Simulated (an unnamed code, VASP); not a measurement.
# BAs: VASP beside the unnamed code, part 2 of 2

Aim: how closely do two programs agree when they are given the same cell, functional and k mesh? The cell is taken from a series of runs on this material, whose earlier steps may have relaxed, scaled, displaced or heated it; both programs get it as it stands.

VASP 6.6.1 and the unnamed code.

So far: The structure; the unnamed code: dielectric response, PBEsol.

## Step 3: VASP: dielectric response, PBEsol

Level of this step: PBEsol; plane waves and PAW (As, B) (VASP).

The same cell, functional and mesh now go to VASP, with its own data sets.

Lines of VASP's logs that name or quote its potential files are left out.

Contents of INCAR:

```
SYSTEM = BAs
PREC = Accurate
ENCUT = 420
EDIFF = 1E-08
NELM = 120
ISMEAR = 0
SIGMA = 0.01
LREAL = .FALSE.
ALGO = Normal
GGA = PS
NBANDS = 14
LORBIT = 11
LWAVE = .FALSE.
LCHARG = .FALSE.
ISIF = 2
LEPSILON = .TRUE.
LASPH = .TRUE.
GGA_COMPAT = .FALSE.
EFERMI = MIDGAP
KPAR = 2
```

Contents of POSCAR:

```
BAs
1.0
    3.3909340058      0.0000000000      0.0000000000
   -1.6954670029      2.9366349916      0.0000000000
    0.0000000000      0.0000000000      5.6095460000
As B
2 2
Direct
    0.6666666667      0.3333333333      0.5003230000
    0.3333333333      0.6666666667      0.0003230000
    0.6666666667      0.3333333333      0.8746760000
    0.3333333333      0.6666666667      0.3746760000
```

Contents of KPOINTS:

```
Automatic mesh
0
Gamma
8 8 4
0 0 0
```

The projector-augmented-wave data sets are As and B (PBE family, release 64).

Run with:

```
$ mpirun -np 2 vasp_std
```

Numbers of over 12 decimals in the logs are rounded to 6 here.

The program printed:

```text
[banner, memory and clock lines left out]
running    2 mpi-ranks, on    1 nodes
 distrk:  each k-point on    1 cores,    2 groups
 distr:  one band on    1 cores,    1 groups

 POSCAR found type information on POSCAR AsB
 POSCAR found :  2 types and       4 ions
|                                                                             |
|               ----> ADVICE to this user running VASP <----                  |
|                                                                             |
|     You enforced a specific xc type in the INCAR file but a different       |
|     [... a line on the potential file left out ...]
|     I HOPE YOU KNOW WHAT YOU ARE DOING!                                     |
|                                                                             |

 LDA part: xc-table for (Slater+PW92), standard interpolation
 POSCAR, INCAR and KPOINTS ok, starting setup
 FFT: planning ... GRIDC
 FFT: planning ... GRID_SOFT
 FFT: planning ... GRID
 WAVECAR not read
 entering main loop
       N       E                     dE             d eps       ncg     rms          rms(c)
DAV:   1     0.324230305415E+02    0.32423E+02   -0.58505E+03   840   0.829E+02
DAV:   2    -0.230850258346E+02   -0.55508E+02   -0.51408E+02  1194   0.146E+02
DAV:   3    -0.254677828355E+02   -0.23828E+01   -0.23691E+01  1128   0.304E+01
DAV:   4    -0.254829805165E+02   -0.15198E-01   -0.15195E-01   960   0.272E+00
DAV:   5    -0.254831529286E+02   -0.17241E-03   -0.17240E-03  1098   0.263E-01    0.658E+00
DAV:   6    -0.245013764245E+02    0.98178E+00   -0.13940E+00   990   0.693E+00    0.332E+00
DAV:   7    -0.243766720890E+02    0.12470E+00   -0.29192E-01  1102   0.311E+00    0.119E+00
DAV:   8    -0.243590194143E+02    0.17653E-01   -0.25114E-02   994   0.104E+00    0.162E-01
DAV:   9    -0.243591332179E+02   -0.11380E-03   -0.15092E-03  1050   0.267E-01    0.578E-02
DAV:  10    -0.243592606467E+02   -0.12743E-03   -0.28077E-04   954   0.945E-02    0.219E-02
DAV:  11    -0.243592662318E+02   -0.55851E-05   -0.21725E-05  1080   0.329E-02    0.119E-02
DAV:  12    -0.243592661164E+02    0.11536E-06   -0.23404E-06  1026   0.947E-03    0.103E-03
DAV:  13    -0.243592662377E+02   -0.12127E-06   -0.75598E-08  1074   0.173E-03    0.170E-03
DAV:  14    -0.243592663285E+02   -0.90842E-07   -0.16425E-08   752   0.797E-04    0.124E-04
DAV:  15    -0.243592663312E+02   -0.26509E-08   -0.83248E-09   522   0.512E-04
   1 F= -.24359266E+02 E0= -.24359266E+02  d E =0.000000E+00
 Linear response reoptimize wavefunctions to high precision
DAV:   1    -0.243592663219E+02    0.92297E-08   -0.65482E-10   576   0.199E-04
DAV:   2    -0.243592663219E+02    0.34106E-10   -0.38931E-11   492   0.439E-05
 Linear response G [H, r] |phi>, progress :
  Direction:   1
       N       E                     dE             d eps       ncg     rms
RMM:   1    -0.770799411087E+02   -0.77080E+02    0.68587E+01  2145   0.658E+01
RMM:   2    -0.563993411869E+02    0.20681E+02   -0.86236E+00  1437   0.178E+01
RMM:   3    -0.564442656684E+02   -0.44924E-01   -0.14164E-01  1529   0.195E+00
RMM:   4    -0.564448803017E+02   -0.61463E-03   -0.26594E-03  1585   0.290E-01
RMM:   5    -0.564449250673E+02   -0.44766E-04    0.29644E-05  1590   0.476E-02
RMM:   6    -0.564449374327E+02   -0.12365E-04    0.21836E-05  1620   0.899E-03
RMM:   7    -0.564449396106E+02   -0.21780E-05    0.64379E-06  1590   0.180E-03
RMM:   8    -0.564449401169E+02   -0.50622E-06    0.72875E-06  1486   0.414E-04
RMM:   9    -0.564449401530E+02   -0.36160E-07    0.17038E-05  1202   0.148E-04
RMM:  10    -0.564449402142E+02   -0.61187E-07    0.26426E-08  1066   0.945E-05
RMM:  11    -0.564449401922E+02    0.22051E-07    0.27515E-06   984   0.875E-05
RMM:  12    -0.564449401877E+02    0.44108E-08    0.18348E-06   885   0.867E-05
RMM:  13    -0.564449401910E+02   -0.32403E-08    0.20294E-06   744   0.870E-05
 Linear response G [H, r] |phi>, progress :
  Direction:   2
       N       E                     dE             d eps       ncg     rms
RMM:   1    -0.963662793136E+02   -0.96366E+02   -0.16263E+02  2073   0.635E+01
RMM:   2    -0.741006435799E+02    0.22266E+02   -0.78419E+00  1429   0.166E+01
RMM:   3    -0.741510766800E+02   -0.50433E-01   -0.12227E-01  1522   0.175E+00
RMM:   4    -0.741521781855E+02   -0.11015E-02   -0.20883E-03  1556   0.248E-01
RMM:   5    -0.741522545485E+02   -0.76363E-04    0.15401E-05  1570   0.389E-02
RMM:   6    -0.741522655812E+02   -0.11033E-04    0.99945E-06  1599   0.685E-03
RMM:   7    -0.741522670471E+02   -0.14659E-05    0.28922E-07  1568   0.132E-03
RMM:   8    -0.741522673081E+02   -0.26099E-06   -0.53036E-06  1396   0.292E-04
RMM:   9    -0.741522673197E+02   -0.11601E-07    0.58445E-06  1115   0.120E-04
RMM:  10    -0.741522673292E+02   -0.94800E-08    0.25113E-06   999   0.874E-05
RMM:  11    -0.741522673287E+02    0.44514E-09    0.17713E-06   927   0.855E-05
RMM:  12    -0.741522673292E+02   -0.45611E-09    0.20830E-06   869   0.853E-05
RMM:  13    -0.741522673259E+02    0.33044E-08    0.19753E-06   736   0.853E-05
 Linear response G [H, r] |phi>, progress :
  Direction:   3
       N       E                     dE             d eps       ncg     rms
RMM:   1    -0.102889720380E+03   -0.10289E+03   -0.15568E+02  2049   0.649E+01
RMM:   2    -0.643567880590E+02    0.38533E+02   -0.92776E+00  1391   0.169E+01
[...]
Direction:   1
       N       E                     dE             d eps       ncg     rms          rms(c)
RMM:   1    -0.109484617769E+01   -0.10948E+01   -0.48279E+00  1718   0.418E+00
RMM:   2    -0.112665413238E+01   -0.31808E-01   -0.24913E-02  1374   0.670E-01
RMM:   3    -0.112694737758E+01   -0.29325E-03   -0.36999E-04  1440   0.640E-02
RMM:   4    -0.112695517412E+01   -0.77965E-05   -0.14950E-05  1464   0.958E-03
RMM:   5    -0.112695547514E+01   -0.30102E-06   -0.14731E-06  1442   0.155E-03
RMM:   6    -0.112695547926E+01   -0.41251E-08   -0.19399E-07  1209   0.305E-04
RMM:   7    -0.112695547842E+01    0.84248E-09   -0.44249E-08   950   0.804E-05
 change of polarisation eV/A/(eV/A) component  1 :     2.254    -1.331    -0.387
 dielectric tensor                  component  1 :     8.301    -4.312    -1.252
 Linear response to external field (no local field effect), progress :
  Direction:   2
       N       E                     dE             d eps       ncg     rms          rms(c)
RMM:   1    -0.173974725900E+01   -0.17397E+01   -0.80119E+00  1677   0.466E+00
RMM:   2    -0.177811992933E+01   -0.38373E-01   -0.42551E-02  1375   0.753E-01
RMM:   3    -0.177854510924E+01   -0.42518E-03   -0.52082E-04  1428   0.698E-02
RMM:   4    -0.177855663169E+01   -0.11522E-04   -0.19135E-05  1453   0.104E-02
RMM:   5    -0.177855712337E+01   -0.49168E-06   -0.17476E-06  1446   0.174E-03
RMM:   6    -0.177855713376E+01   -0.10390E-07   -0.25804E-07  1168   0.354E-04
RMM:   7    -0.177855713312E+01    0.64436E-09   -0.69859E-08   953   0.922E-05
 change of polarisation eV/A/(eV/A) component  2 :    -1.331     3.557    -0.294
 dielectric tensor                  component  2 :    -4.312    12.523    -0.954
 Linear response to external field (no local field effect), progress :
  Direction:   3
       N       E                     dE             d eps       ncg     rms          rms(c)
RMM:   1    -0.143319777917E+01   -0.14332E+01   -0.66563E+00  1638   0.410E+00
RMM:   2    -0.146945661788E+01   -0.36259E-01   -0.32628E-02  1385   0.642E-01
RMM:   3    -0.146980168905E+01   -0.34507E-03   -0.30383E-04  1405   0.584E-02
RMM:   4    -0.146980688560E+01   -0.51965E-05   -0.70223E-06  1449   0.789E-03
RMM:   5    -0.146980702639E+01   -0.14079E-06   -0.55358E-08  1382   0.117E-03
RMM:   6    -0.146980703169E+01   -0.53080E-08    0.41670E-08  1065   0.207E-04
 change of polarisation eV/A/(eV/A) component  3 :    -0.387    -0.294     2.940
 dielectric tensor                  component  3 :    -1.253    -0.953    10.523
 Linear response to external field, progress :
  Direction:   1
       N       E                     dE             d eps       ncg     rms          rms(c)
RMM:   1    -0.141834754812E+01   -0.14183E+01   -0.64304E+00  4425   0.437E+00
RMM:   2    -0.145238410469E+01   -0.34037E-01   -0.33726E-02  3603   0.696E-01    0.179E+00
RMM:   3    -0.142209754961E+01    0.30287E-01   -0.22828E-02  3692   0.791E-01    0.104E+00
RMM:   4    -0.147659691041E+01   -0.54499E-01   -0.30523E-02  3635   0.939E-01    0.116E-01
RMM:   5    -0.148508945389E+01   -0.84925E-02   -0.62164E-04  3744   0.143E-01    0.134E-02
RMM:   6    -0.148564269909E+01   -0.55325E-03   -0.13861E-05  3912   0.194E-02    0.691E-03
RMM:   7    -0.148584875308E+01   -0.20605E-03   -0.15453E-06  3842   0.100E-02    0.847E-04
RMM:   8    -0.148591487350E+01   -0.66120E-04    0.22027E-06  4010   0.144E-03    0.404E-04
RMM:   9    -0.148589652131E+01    0.18352E-04    0.18350E-06  3932   0.612E-04    0.327E-05
RMM:  10    -0.148589672400E+01   -0.20270E-06   -0.35921E-07  3123   0.894E-05    0.108E-05
RMM:  11    -0.148589637513E+01    0.34887E-06    0.62246E-09  2363   0.537E-05    0.191E-06
 change of polarisation eV/A/(eV/A) component  1 :     2.775    -0.433     0.000
 dielectric tensor                  component  1 :     9.988    -1.402     0.000
 Linear response to external field, progress :
  Direction:   2
       N       E                     dE             d eps       ncg     rms          rms(c)
RMM:   1    -0.141930254151E+01   -0.14193E+01   -0.64400E+00  4417   0.429E+00
RMM:   2    -0.145240025973E+01   -0.33098E-01   -0.33371E-02  3594   0.681E-01    0.179E+00
RMM:   3    -0.142210533057E+01    0.30295E-01   -0.22809E-02  3679   0.791E-01    0.104E+00
RMM:   4    -0.147659791212E+01   -0.54493E-01   -0.30681E-02  3651   0.939E-01    0.116E-01
RMM:   5    -0.148509867515E+01   -0.85008E-02   -0.61621E-04  3785   0.142E-01    0.134E-02
RMM:   6    -0.148563499229E+01   -0.53632E-03   -0.13530E-05  3910   0.193E-02    0.687E-03
RMM:   7    -0.148585021000E+01   -0.21522E-03   -0.16472E-06  3837   0.992E-03    0.774E-04
RMM:   8    -0.148591001871E+01   -0.59809E-04    0.19378E-06  4029   0.133E-03    0.343E-04
RMM:   9    -0.148589212795E+01    0.17891E-04    0.14824E-06  3914   0.583E-04    0.921E-05
RMM:  10    -0.148589674961E+01   -0.46217E-05    0.30884E-07  3495   0.123E-04    0.185E-05
RMM:  11    -0.148589623150E+01    0.51811E-06   -0.30081E-08  2265   0.497E-05    0.287E-06
 change of polarisation eV/A/(eV/A) component  2 :    -0.744     2.775     0.000
 dielectric tensor                  component  2 :    -2.410     9.988     0.000
 Linear response to external field, progress :
  Direction:   3
       N       E                     dE             d eps       ncg     rms          rms(c)
RMM:   1    -0.143319777917E+01   -0.14332E+01   -0.66563E+00  1638   0.410E+00
RMM:   2    -0.146945667497E+01   -0.36259E-01   -0.32629E-02  1385   0.642E-01    0.184E+00
RMM:   3    -0.144436469359E+01    0.25092E-01   -0.18579E-02  1367   0.734E-01    0.107E+00
RMM:   4    -0.150363634882E+01   -0.59272E-01   -0.26582E-02  1381   0.891E-01    0.107E-01
RMM:   5    -0.151038923701E+01   -0.67529E-02   -0.45748E-04  1412   0.124E-01    0.200E-02
RMM:   6    -0.151152563178E+01   -0.11364E-02   -0.17713E-05  1453   0.253E-02    0.605E-03
RMM:   7    -0.151160314401E+01   -0.77512E-04   -0.50824E-07  1443   0.513E-03    0.276E-03
RMM:   8    -0.151171785011E+01   -0.11471E-03   -0.30497E-07  1461   0.429E-03    0.238E-04
RMM:   9    -0.151172403238E+01   -0.61823E-05    0.74803E-09  1530   0.434E-04    0.709E-05
RMM:  10    -0.151172167307E+01    0.23593E-05   -0.84365E-08  1243   0.118E-04    0.181E-05
RMM:  11    -0.151172179710E+01   -0.12403E-06    0.18928E-08   756   0.407E-05    0.439E-06
 change of polarisation eV/A/(eV/A) component  3 :    -0.381    -0.289     2.820
 dielectric tensor                  component  3 :    -1.235    -0.937    10.136
 Born effective charges drift removed
```

Parts of OUTCAR (step 3):

```text
ion  position               nearest neighbor table
   1  0.667  0.333  0.500-   4 2.08   4 2.08   4 2.08   3 2.10
   2  0.333  0.667  0.000-   3 2.08   3 2.08   3 2.08   4 2.10
   3  0.667  0.333  0.875-   2 2.08   2 2.08   2 2.08   1 2.10
   4  0.333  0.667  0.375-   1 2.08   1 2.08   1 2.08   2 2.10

  LATTYP: Found a hexagonal cell.
 ALAT       =     3.3909340058
 C/A-ratio  =     1.6542775502

 Subroutine GETGRP returns: Found 12 space group operations
 (whereof  6 operations were pure point group operations)

The static configuration has the point symmetry C_3v.
 The point group associated with its full space group is C_6v.

 Found     30 irreducible k-points:

   k-points           NKPTS =     30   k-points in BZ     NKDIM =     30   number of bands    NBANDS=     14

   dimension x,y,z NGX =    24 NGY =   24 NGZ =   40
   dimension x,y,z NGXF=    48 NGYF=   48 NGZF=   80

   ENCUT  =  420.0 eV  30.87 Ry    5.56 a.u.   5.67  5.67  9.37*2*pi/ulx,y,z

   NELECT =      16.0000    total number of electrons

 k-points in reciprocal lattice and weights: Automatic mesh
   0.00000000  0.00000000  0.00000000       0.004
   0.12500000  0.00000000  0.00000000       0.023
   0.25000000  0.00000000  0.00000000       0.023
   0.37500000 -0.00000000  0.00000000       0.023
   0.50000000  0.00000000  0.00000000       0.012
   0.12500000  0.12500000  0.00000000       0.023
   0.25000000  0.12500000  0.00000000       0.047
   0.37500000  0.12500000  0.00000000       0.047
   0.25000000  0.25000000  0.00000000       0.023
[...]
0.25000000  0.25000000  0.50000000       0.023
   0.37500000  0.25000000  0.50000000       0.023

 average (electrostatic) potential at core
       1 -48.8332       2 -48.8332       3 -27.2188       4 -27.2188

  Total       -1.1980177     -1.1980177     -1.1715756      0.0000000      0.0000000      0.0000000
  in kB      -34.3618693    -34.3618693    -33.6034517      0.0000000      0.0000000      0.0000000
  external PRESSURE =     -34.1090634 kB  Pullay stress =       0.0000000 kB

  energy-cutoff  :      420.00
  volume of cell :       55.86
      direct lattice vectors                 reciprocal lattice vectors
     3.390934006  0.000000000  0.000000000     0.294903999  0.170262903  0.000000000
    -1.695467003  2.936634992  0.000000000     0.000000000  0.340525807  0.000000000
     0.000000000  0.000000000  5.609546000     0.000000000  0.000000000  0.178267546

 POSITION                                       TOTAL-FORCE (eV/Angst)
 -----------------------------------------------------------------------------------
      1.69547      0.97888      2.80658         0.000000     -0.000000     -0.001414
     -0.00000      1.95776      0.00181        -0.000000      0.000000     -0.001414
      1.69547      0.97888      4.90654         0.000000      0.000000      0.001414
     -0.00000      1.95776      2.10176        -0.000000     -0.000000      0.001414
 -----------------------------------------------------------------------------------
    total drift:                                0.000000      0.000000     -0.000107

 MACROSCOPIC STATIC DIELECTRIC TENSOR (including local field effects in DFT)
 ------------------------------------------------------
           9.988286    -0.000000     0.000000
           0.000000     9.988286     0.000000
           0.000000     0.000000    10.136293
 ------------------------------------------------------

 PIEZOELECTRIC TENSOR (including local field effects)  for field in x, y, z        (C/m^2)
          XX          YY          ZZ          XY          YZ          ZX
  --------------------------------------------------------------------------------
  x    -0.00000     0.00000     0.00000     0.00000     0.00000     0.02473
  y    -0.00000    -0.00000    -0.00000     0.00000     0.02473     0.00000
  z    -0.02262    -0.02262     0.09056     0.00000    -0.00000     0.00000

 BORN EFFECTIVE CHARGES (including local field effects) (in |e|, cummulative output)
 ---------------------------------------------------------------------------------
 ion    1
    1     0.44701     0.00000    -0.00000
    2     0.00000     0.44701     0.00000
    3     0.00000    -0.00000     0.46226
 ion    2
    1     0.44701     0.00000     0.00000
    2     0.00000     0.44701     0.00000
    3    -0.00000     0.00000     0.46226
 ion    3
    1    -0.44701     0.00000    -0.00000
    2     0.00000    -0.44701     0.00000
    3     0.00000     0.00000    -0.46226
 ion    4
    1    -0.44701     0.00000     0.00000
    2     0.00000    -0.44701    -0.00000
    3     0.00000     0.00000    -0.46226
```

## Step 4: Side by side

Known differences besides the potentials themselves: fixed occupations in the unnamed code, narrow Gaussian smearing in VASP; VASP's response is taken on the typed mesh, the unnamed code refines its own for the field response alone; the data sets hold 36 valence electrons in the unnamed code (on its PAW soft_1 files) and 16 in VASP; the unnamed code makes its cores anew for this functional, VASP keeps those of its PBE data sets. Total energies have different zeros and are not compared.

Both answers:

```tsv
quantity	unnamed code	VASP	difference
ε∞ xx	9.61	9.99	-3.83 %
ε∞ yy	9.61	9.99	-3.83 %
ε∞ zz	10.26	10.14	+1.21 %
```

## Step 5: Results

- difference in ε∞ xx (dielectric response, PBEsol): -3.8 %

What this shows: The difference in ε∞ xx is -3.8 % (dielectric response, PBEsol), within the 5 % picked in this series as the mark of a large difference. The data sets hold unlike numbers of valence electrons (36 in the unnamed code and 16 in VASP), so part of the differences may come from the potentials. How closely two codes agree says nothing of how well the functional describes the real material.

[Lines on the potential files, build, host, timing and source positions are cut from VASP's logs without a mark.]

[Logs are printed without paths, hosts, clocks, repeated set-up lines and the standing remarks that a program may print on its own settings, such as how far it seeks lower states.]

[Hosts, paths, dates, database ids (printed as entryN), source tags and the programs' standing remarks are cut or masked in the printed files.]

[VASP runs that did not converge can be left out without a line of their own.]
